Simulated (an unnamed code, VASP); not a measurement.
# Cross-check of SnTe between VASP and the unnamed code, part 2 of 2

Wanted: the spread between two codes on one cell, functional and k mesh. The cell is taken from a series of runs on this material, whose earlier steps may have relaxed, scaled, displaced or heated it; both programs get it as it stands.

VASP 6.6.1 and the unnamed code.

So far. Step 5 (VASP: single point, PBEsol, pair 2): The run ends at a pressure of -0.91 GPa, with forces up to 0.37 eV/Å.

## 6. The unnamed code: single point, PBEsol, pair 2

Level of this step: the unnamed code beside VASP: Kohn-Sham DFT, plane waves, PBEsol (unnamed code).

The same cell, functional, mesh and smearing now go to the unnamed code, which takes its cutoff from its data sets.

The cell is taken from a series of runs on this material, whose earlier steps may have relaxed, scaled, displaced or heated it; both programs get it as it stands.

input.yaml reads:

```yaml
crystal:
  lattice:
    - [0.0, -3.5416960247, -3.5416960247]
    - [0.0, 3.5416960247, -3.5416960247]
    - [7.0833920494, 0.0, 0.0]
  atoms:
    - { symbol: Sn, position: [0.5319258374, 0.5319258374, 0.5] }
    - { symbol: Sn, position: [-0.0319258374, -0.0319258374, 0.0] }
    - { symbol: Te, position: [0.0847051802, 0.4152948198, 0.25] }
    - { symbol: Te, position: [0.4152948198, 0.0847051802, 0.75] }
kpoints:
  mp_grid: { grid: [8, 8, 6] }
hamiltonian:
  xc: pbesol
  pseudopotentials: { kind: paw, paw: { folder: soft_1 }, xc_functional: pbe }
scf:
  occupations: { method: methfessel_paxton, width: 0.2 }
output:
  forces: true
  stress: true
  eigenvalues: true
```

Command:

```console
$ dft run input.yaml --threads 4 --pin off --max-ram 10240MiB --backend cpu --events-out ev --progress --plain --runs-dir out
```

Numbers of over 12 decimals in the logs are rounded to 6 here.

The log of the run:

```text
[...]
Crystal: 4 atoms, lattice volume = 177.703 Å³
Basis set: ecut = 420 eV, 3531 PW (Γ), exchange–correlation on 72×72×96 points (8 copies of the dense FFT grid, shifted against one another)
Bands: 36, of which v1, the nominal top of the filled ones, is band 30 counted from 1 (29 counted from 0)
Symmetry: 4 space group operations
[...]
k-points: 84 of 384 (time reversal used)
[...]
k-point 0: bands = [... 26 lower, 3.3591, 3.6202, 3.8781, 4.1624, 5.4496, 6.2163, 6.3045, 7.2556, ... 2 higher]
  k-point 1: bands = [... 26 lower, 3.2735, 3.4188, 4.0458, 4.2692, 5.5043, 6.0642, 6.4377, 7.4616, ... 2 higher]
  k-point 2: bands = [... 26 lower, 2.9960, 3.1145, 4.3615, 4.4503, 5.5372, 5.7949, 6.9386, 7.8432, ... 2 higher]
  k-point 83: bands = [... 26 lower, 2.0631, 2.0631, 5.0212, 5.0212, 6.7618, 6.7618, 7.8756, 7.8756, ... 2 higher]
[key lines of the parts left out:]
SCF converged after 9 iterations
Free energy (F): -25702.558557 eV
Fermi energy:    5.415980 eV
P = ⅓ Tr σ = -0.9165 GPa (-9.165 kbar)
```

Run time: 5.9 s. Hardware: 4 threads of Intel Xeon 6975P-C (Granite Rapids), shared host; peak memory 0.71 GiB.

The run ends at a pressure of -0.92 GPa, with forces up to 0.36 eV/Å.

## 7. Differences

What differs besides the data sets and the points named for the pairs above, as far as they apply: the data sets hold 60 valence electrons in the unnamed code (on its PAW soft_1 files) and 40 in VASP. Total energies have different zeros and are not compared.

The two programs side by side:

```
      quantity  unnamed  VASP  difference
pressure (GPa)   -0.92  -0.91       -0.01
```

Forces (eV/Å; atoms numbered as in POSCAR):

```
atom       unnamed x, y, z          VASP x, y, z
 Sn1  0.000, 0.000, -0.244  0.000, 0.000, -0.257
 Sn2   0.000, 0.000, 0.244   0.000, 0.000, 0.257
 Te3   0.000, 0.364, 0.000   0.000, 0.370, 0.000
 Te4  0.000, -0.364, 0.000  0.000, -0.370, 0.000
```

The forces differ by 5.9 meV/Å r.m.s., which is 3.2 % of the r.m.s. force of 0.184 eV/Å (both taken over all components).

## 8. The unnamed code: single point, PBEsol, pair 3

With cell and atoms fixed, the geometry can't cause a difference; cores, projectors, grids and the points listed under the comparison can.

The cell is taken from a series of runs on this material, whose earlier steps may have relaxed, scaled, displaced or heated it; both programs get it as it stands.

input.yaml, the sections that differ from step 6:

```yaml
crystal:
  lattice:
    - [0.0, -3.5416960247, -3.5416960247]
    - [0.0, 3.5416960247, -3.5416960247]
    - [7.0833920494, 0.0, 0.0]
  atoms:
    - { symbol: Sn, position: [0.4834450175, 0.5, 0.5] }
    - { symbol: Sn, position: [0.0165549825, 0.0, 0.0] }
    - { symbol: Te, position: [-0.0439234454, 0.5, 0.25] }
    - { symbol: Te, position: [0.5439234454, 0.0, 0.75] }
# kpoints, hamiltonian, scf, output: as in step 6
```

The log of the run:

```text
[...]
Crystal: 4 atoms, lattice volume = 177.703 Å³
Basis set: ecut = 420 eV, 3531 PW (Γ), exchange–correlation on 72×72×96 points (8 copies of the dense FFT grid, shifted against one another)
Bands: 36, of which v1, the nominal top of the filled ones, is band 30 counted from 1 (29 counted from 0)
Symmetry: 4 space group operations
[...]
k-points: 100 of 384 (time reversal used)
[...]
k-point 0: bands = [... 26 lower, 3.3940, 3.4707, 3.4845, 4.6451, 5.4420, 6.3960, 6.3973, 6.5928, ... 2 higher]
  k-point 1: bands = [... 26 lower, 3.2652, 3.3285, 3.7056, 4.6654, 5.4747, 6.2403, 6.6166, 6.7985, ... 2 higher]
  k-point 2: bands = [... 26 lower, 2.9714, 3.0086, 4.1661, 4.6730, 5.5672, 5.9379, 7.1659, 7.3026, ... 2 higher]
  k-point 99: bands = [... 26 lower, 1.9475, 1.9475, 5.4833, 5.4833, 6.8433, 6.8433, 7.7131, 7.7131, ... 2 higher]
[key lines of the parts left out:]
SCF converged after 10 iterations
Free energy (F): -25702.610389 eV
Fermi energy:    5.409549 eV
P = ⅓ Tr σ = -0.1513 GPa (-1.513 kbar)
```

It took 6.9 s on 4 threads of Intel Xeon 6975P-C (Granite Rapids), shared host; peak memory 0.76 GiB.

The run ends at a pressure of -0.15 GPa, with forces up to 0.13 eV/Å.

## 9. VASP: single point, PBEsol, pair 3

The same cell, functional, mesh and smearing now go to VASP, with its own data sets.

INCAR reads:

```
SYSTEM = SnTe
PREC = Accurate
ENCUT = 500
EDIFF = 1E-06
NELM = 120
ISMEAR = 1
SIGMA = 0.2
LREAL = .FALSE.
ALGO = Normal
GGA = PS
NBANDS = 26
LORBIT = 11
LWAVE = .FALSE.
LCHARG = .FALSE.
ISIF = 2
LASPH = .TRUE.
GGA_COMPAT = .FALSE.
KPAR = 2
```

POSCAR reads:

```
SnTe
1.0
    0.0000000000     -3.5416960247     -3.5416960247
    0.0000000000      3.5416960247     -3.5416960247
    7.0833920494      0.0000000000      0.0000000000
Sn Te
2 2
Direct
    0.4834450175      0.5000000000      0.5000000000
    0.0165549825      0.0000000000      0.0000000000
    0.9560765546      0.5000000000      0.2500000000
    0.5439234454      0.0000000000      0.7500000000
```

KPOINTS reads:

```
Automatic mesh
0
Gamma
8 8 6
0 0 0
```

Potentials, in the order of the species: Sn_d and Te (PBE family, release 64).

Command:

```console
$ mpirun -np 2 vasp_std
```

The log of the run:

```text
[... set-up lines as in an earlier step ...]
 entering main loop
       N       E                     dE             d eps       ncg     rms          rms(c)
DAV:   1     0.310615137979E+03    0.31062E+03   -0.17921E+04  5200   0.157E+03
DAV:   2     0.243249160606E+02   -0.28629E+03   -0.28140E+03  5394   0.375E+02
DAV:   3    -0.137275247519E+02   -0.38052E+02   -0.37120E+02  6554   0.142E+02
DAV:   4    -0.154637266438E+02   -0.17362E+01   -0.17287E+01  5774   0.311E+01
[...]
DAV:  12    -0.152722880297E+02   -0.22548E-04   -0.46591E-05  5048   0.313E-02    0.105E-02
DAV:  13    -0.152722906263E+02   -0.25966E-05   -0.39546E-06  5000   0.112E-02    0.807E-03
DAV:  14    -0.152722914492E+02   -0.82288E-06   -0.93637E-07  3788   0.619E-03
   1 F= -.15272291E+02 E0= -.15274449E+02  d E =0.647124E-02
```

Parts of OUTCAR (step 9):

```text
  Total       -0.0700872     -0.2105298     -0.2105298      0.0000000      0.2756193      0.0000000
  in kB       -0.6319101     -1.8981495     -1.8981495      0.0000000      2.4849994      0.0000000
  external PRESSURE =      -1.4760697 kB  Pullay stress =       0.0000000 kB

 POSITION                                       TOTAL-FORCE (eV/Angst)
 -----------------------------------------------------------------------------------
      3.54170      0.05863     -3.48306         0.104717      0.059569      0.059569
      0.00000     -0.05863     -0.05863         0.104717     -0.059569     -0.059569
      1.77085     -1.61528     -5.15698        -0.104717      0.019537      0.019537
      5.31254     -1.92641     -1.92641        -0.104717     -0.019537     -0.019537
 -----------------------------------------------------------------------------------
    total drift:                               -0.000055     -0.000000     -0.000000

  FREE ENERGIE OF THE ION-ELECTRON SYSTEM (eV)
  ---------------------------------------------------
  free  energy   TOTEN  =       -15.2722914492 eV

  energy  without entropy=      -15.2787626935  energy(sigma->0) =      -15.27444853

[... 1 part as in an earlier step ...]

[... 2 further parts left out ...]
[key lines of the parts left out:]
E-fermi :   3.4774
```

The run ends at a pressure of -0.15 GPa, with forces up to 0.13 eV/Å.

## 10. Side by side

What differs besides the data sets and the points named for the pairs above, as far as they apply: the data sets hold 60 valence electrons in the unnamed code (on its PAW soft_1 files) and 40 in VASP. Total energies have different zeros and are not compared.

Compared:

```
      quantity  unnamed  VASP  difference
pressure (GPa)   -0.15  -0.15        0.00
```

Forces (eV/Å; atoms numbered as in POSCAR):

```
atom         unnamed x, y, z            VASP x, y, z
 Sn1     0.104, 0.055, 0.055     0.105, 0.060, 0.060
 Sn2   0.104, -0.055, -0.055   0.105, -0.060, -0.060
 Te3    -0.104, 0.024, 0.024    -0.105, 0.020, 0.020
 Te4  -0.104, -0.024, -0.024  -0.105, -0.020, -0.020
```

The forces differ by 3.8 meV/Å r.m.s., which is 5.3 % of the r.m.s. force of 0.070 eV/Å (both taken over all components).

## 11. Outcome

| Property | Result |
| --- | --- |
| r.m.s. force difference (single point, PBEsol, pair 1) | 5.3 meV/Å |
| r.m.s. force difference (single point, PBEsol, pair 2) | 5.9 meV/Å |
| r.m.s. force difference (single point, PBEsol, pair 3) | 3.8 meV/Å |

The r.m.s. force difference is 5.9 meV/Å (single point, PBEsol, pair 2), within the 12 meV/Å picked in this series as the mark of a large difference. The data sets hold unlike numbers of valence electrons (60 in the unnamed code and 40 in VASP), so part of the differences may come from the potentials. 4 further pairs of this series are not shown here. How closely two codes agree says nothing of how well the functional describes the real material.

[Lines on the potential files, build, host, timing and source positions are cut from VASP's logs without a mark.]

[Logs are printed without paths, hosts, clocks, repeated set-up lines and the standing remarks that a program may print on its own settings, such as how far it seeks lower states.]

[Hosts, paths, dates, database ids (printed as entryN), source tags and the programs' standing remarks are cut or masked in the printed files.]

[VASP runs that did not converge can be left out without a line of their own.]
